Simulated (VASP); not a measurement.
# SrO: energy above the lowest point, EXX+RPA against volume, fitted and tested on a withheld row

The database entry behind the starting cell differs from later determinations by our own check (about 0.5 % short), so it need not match the best structure at ambient conditions.

System: SrO, 1 Sr and 1 O in the cell, space group Fm-3m. From the study “SrO: exact exchange and RPA correlation”.

Method: exact exchange and RPA correlation on PBE orbitals, beside r2SCAN, beside HSE06; plane waves and PAW (VASP 6.6.1). PBE puts the volume 2.0 % above EXX+RPA, at roughly 1/27 of its cost. r2SCAN puts the volume 0.37 % below EXX+RPA, at roughly 1/7 of its cost. HSE06 puts the volume 0.63 % below EXX+RPA, at roughly 1/5 of its cost. Exact exchange and correlation are taken on one coarse mesh and aren't self-consistent; the correlation energy is extrapolated in the response cutoff by the program, which at the first volume adds -1777 meV an atom to the value at the highest cutoff and varies with the volume; a small fit error says nothing about that part. NBANDS follows the largest plane-wave count of any k point, which rises in steps with the volume.

The table, with one value held back:

```tsv
volume (Å³/atom)	energy above the lowest point, EXX+RPA (meV/atom)
15.887	34.41
16.394	?
16.901	1.10
17.408	0.00
17.916	6.66
```

What energy above the lowest point, EXX+RPA should the row at volume = 16.394 Å³/atom hold? Fit a suitable law to the other rows.

**Law.** Energy against volume follows the Birch–Murnaghan form, which is a polynomial in the Eulerian strain: second order (which fixes B′ at 4), a parabola in t = (V/16.901)^(−2/3) − 1. In symbols, E = c0 + c1 t + c2 t², with energy above the lowest point, EXX+RPA in meV/atom.

**Fit.** Least squares on 4 rows gives c0 = 1.2267, c1 = 298.544 and c2 = 11612.7.

```tsv
volume (Å³/atom)	t	computed	fit	computed − fit
15.887	0.04211	34.41	34.391	0.019
16.901	0	1.10	1.227	-0.127
17.408	-0.019512	0.00	-0.177	0.177
17.916	-0.038135	6.66	6.730	-0.070
```

The slope vanishes at t = -0.01285, so the minimum lies at V = 16.901 × (1 + t)^(−3/2) = 17.23 Å³/atom. There B = V d²E/dV² = (4/9)(1 + t)² (d²E/dt²) / V = 93.5 GPa.

**Prediction.** At volume = 16.394 Å³/atom, t = 0.020512, so the law predicts 12.237 meV/atom. The computed value is 11.73 meV/atom, 0.507 below the prediction. The row lies between fitted rows, so this is an interpolation.

Measured cost of this study's runs, whether or not they are used above (VASP, PBE, SrO, 2 atoms, k-mesh 4×4×4, cutoff 460 eV), all on 8 MPI ranks of AMD EPYC 7R43 (Zen 3), shared host:

| run | bands | screening cutoff | runs | wall time |
| --- | --- | --- | --- | --- |
| SCF | – | – | 9 | 3.2 to 4.6 s each |
| empty bands | – | – | 5 | 5.2 to 6 s each |
| ALGO = ACFDT | 720 | 200 eV | 1 | 86 s |
| ALGO = ACFDT | 752 | 200 eV | 1 | 92 s |
| ALGO = ACFDT | 768 | 200 eV | 1 | 97 s |
| ALGO = ACFDT | 784 | 200 eV | 1 | 1.7 min |
| ALGO = ACFDT | 816 | 200 eV | 1 | 1.8 min |

Each time is that of one step. Some steps read the files of earlier runs, which need not all be listed here.

[Lines on the potential files, build, host, timing and source positions are cut from VASP's logs without a mark.]

[Logs are printed without paths, hosts, clocks, repeated set-up lines and the standing remarks that a program may print on its own settings, such as how far it seeks lower states.]

[Hosts, paths, dates, database ids (printed as entryN), source tags and the programs' standing remarks are cut or masked in the printed files.]

[Pressures printed for these runs are not shown converged in the cutoff: they can be off by several GPa and have the wrong sign.]
